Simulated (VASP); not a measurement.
# PbS: convergence, transport in the constant relaxation-time approximation

PbS, Fm-3m (no. 225), 2 atoms in the cell. PBE, Boltzmann transport, constant relaxation time; PAW potentials Pb_d, S (PBE set). VASP 6.6.1.

Wanted: electron mobility at 300 K within 4 %; hole mobility at 300 K within 4 %; Seebeck coefficient under electron doping at 300 K within 3 %; Seebeck coefficient under hole doping at 300 K within 3 %.

POSCAR:
```
PbS
1.0
    0.0000000000      2.9657500000      2.9657500000
    2.9657500000      0.0000000000      2.9657500000
    2.9657500000      2.9657500000      0.0000000000
Pb S
1 1
Direct
    0.0000000000      0.0000000000      0.0000000000
    0.5000000000      0.5000000000      0.5000000000
```

The series start from Dense mesh (KPOINTS_ELPH): 19x19x19; TRANSPORT_NEDOS and ELPH_FERMI_NEDOS together: 2001; Mesh of the SCF: 6x6x6; Cutoff ENCUT (eV): 420; ELPH_NBANDS: 8 empty; ELPH_ISMEAR: -24; PREC: Accurate; KPAR: 4. Each series keeps the choices made before it, and each single choice may use up half of a tolerance.

## Dense mesh (KPOINTS_ELPH)

| Dense mesh (KPOINTS_ELPH) | Electron mobility at 300 K (cm^2/(V s)) | Hole mobility at 300 K (cm^2/(V s)) | Seebeck coefficient under electron doping at 300 K (uV/K) | Seebeck coefficient under hole doping at 300 K (uV/K) | SCF iterations | Time (s) |
|---|---|---|---|---|---|---|
| 8x8x8 | 76.59 | 60.28 | -432.5 | 448.7 | 15 | 13 |
| 11x11x11 | 362.1 | 249.2 | -541.4 | 520.6 | 15 | 15 |
| 15x15x15 | 294.1 | 237.6 | -547.6 | 524.3 | 15 | 21 |
| 19x19x19 | 242.1 | 222.6 | -548.9 | 531.6 | 15 | 33 |
| 25x25x25 | 188.7 | 199.4 | -546.6 | 536.5 | 15 | 52 |
| 34x34x34 | 137.2 | 160.9 | -558.3 | 543 | 15 | 118 |
| 44x44x44 | 126.6 | 148.6 | -557.8 | 540.7 | 15 | 264 |
| 56x56x56 (reference) | 118.1 | 137.5 | -559.8 | 542.6 | 15 | 455 |

Chosen: 56x56x56; the next looser run is off by more than half of the tolerance, so convergence isn't shown beyond this value.

## TRANSPORT_NEDOS and ELPH_FERMI_NEDOS together

| TRANSPORT_NEDOS and ELPH_FERMI_NEDOS together | Electron mobility at 300 K (cm^2/(V s)) | Hole mobility at 300 K (cm^2/(V s)) | Seebeck coefficient under electron doping at 300 K (uV/K) | Seebeck coefficient under hole doping at 300 K (uV/K) | SCF iterations | Time (s) |
|---|---|---|---|---|---|---|
| 51 | 122.1 | 140.8 | -534.5 | 522.8 | 15 | 420 |
| 101 | 119.2 | 139.2 | -551.9 | 535 | 15 | 421 |
| 201 | 118.3 | 137.8 | -559.3 | 541.7 | 15 | 465 |
| 501 | 118.1 | 137.6 | -559.6 | 542.5 | 15 | 432 |
| 1001 | 118.1 | 137.6 | -559.8 | 542.6 | 15 | 423 |
| 2001 | 118.1 | 137.5 | -559.8 | 542.6 | 15 | 455 |
| 5001 (reference) | 118 | 137.5 | -559.8 | 542.6 | 15 | 542 |

Chosen: 101, the loosest value from which every tighter one stays within half of the tolerance.

## Mesh of the SCF

| Mesh of the SCF | Electron mobility at 300 K (cm^2/(V s)) | Hole mobility at 300 K (cm^2/(V s)) | Seebeck coefficient under electron doping at 300 K (uV/K) | Seebeck coefficient under hole doping at 300 K (uV/K) | SCF iterations | Time (s) |
|---|---|---|---|---|---|---|
| 3x3x3 | 117.8 | 137.4 | -553.3 | 536.6 | 16 | 439 |
| 4x4x4 | 119.3 | 139.3 | -551.7 | 534.9 | 15 | 558 |
| 6x6x6 | 119.2 | 139.2 | -551.9 | 535 | 15 | 421 |
| 8x8x8 | 119.3 | 139.4 | -551.8 | 534.9 | 15 | 454 |
| 11x11x11 (reference) | 119.3 | 139.4 | -551.8 | 534.8 | 15 | 463 |

Chosen: 3x3x3.

## All choices together

| Input | Electron mobility at 300 K (cm^2/(V s)) | Hole mobility at 300 K (cm^2/(V s)) | Seebeck coefficient under electron doping at 300 K (uV/K) | Seebeck coefficient under hole doping at 300 K (uV/K) | Time (s) |
|---|---|---|---|---|---|
| defaults, no KPOINTS_ELPH (naive) | 37.28 | 28.73 | -583 | 583 | 3.7 |
| chosen settings | 117.8 | 137.4 | -553.3 | 536.6 | 439 |
| reference settings throughout | 118.2 | 137.7 | -559.5 | 542.4 | 601 |

The chosen settings stay within the tolerance of the reference run, but the reference itself isn't shown to be converged in: Dense mesh (KPOINTS_ELPH), Cutoff ENCUT (eV), ELPH_NBANDS, ELPH_ISMEAR.

## The input

INCAR:
```
SYSTEM = PbS
PREC = Accurate
ENCUT = 420
EDIFF = 1E-8
LREAL = .FALSE.
LASPH = .TRUE.
LWAVE = .FALSE.
LCHARG = .FALSE.
ALGO = Normal
NELM = 100
ISMEAR = 0
SIGMA = 0.01
EFERMI = MIDGAP
GGA = PE
ELPH_MODE = TRANSPORT
ELPH_SCATTERING_APPROX = CRTA
TRANSPORT_RELAXATION_TIME = 1E-14
ELPH_ISMEAR = -24
ELPH_SELFEN_TEMPS = 300 500 700 900
ELPH_SELFEN_CARRIER_DEN = -1e20 -1e19 -1e18 -1e17 1e17 1e18 1e19 1e20
TRANSPORT_NEDOS = 101
ELPH_FERMI_NEDOS = 101
KPAR = 4
ELPH_NBANDS = 18
```

KPOINTS:
```
Automatic mesh
0
Gamma
  3 3 3
  0 0 0
```

KPOINTS_ELPH:
```
Automatic mesh
0
Gamma
  56 56 56
  0 0 0
```

Commands:
```
cat potpaw_PBE.64/Pb_d/POTCAR potpaw_PBE.64/S/POTCAR > POTCAR
mpirun -np 4 vasp_std > vasp.out
```

Limits: Conductivity, mobility and heat conductivity scale with the typed relaxation time, here the same at all temperatures, so the change of scattering with temperature is missing; runs without spin-orbit coupling miss its shifts and splittings of the band edges, which are large with heavy elements; mobilities and Seebeck coefficients hold at 1e+17 electrons or 1e+17 holes per cm3, the lowest densities typed; the run on default settings misses them and stands at 1e+16 and 2e+16.

The chosen input took VASP 6.6.1 439 s on 4 cores (Intel Xeon Platinum 8124M @ 3.00GHz (Skylake/Cascade Lake)), a shared host.

## An input that fails: SERTA without the electron-phonon potential

VASP's message: Failed to open phelel_params.hdf5.  Please check if the file is present in the current path.

Changes against the starting input:
```
- ELPH_SCATTERING_APPROX = CRTA
+ ELPH_SCATTERING_APPROX = SERTA
```
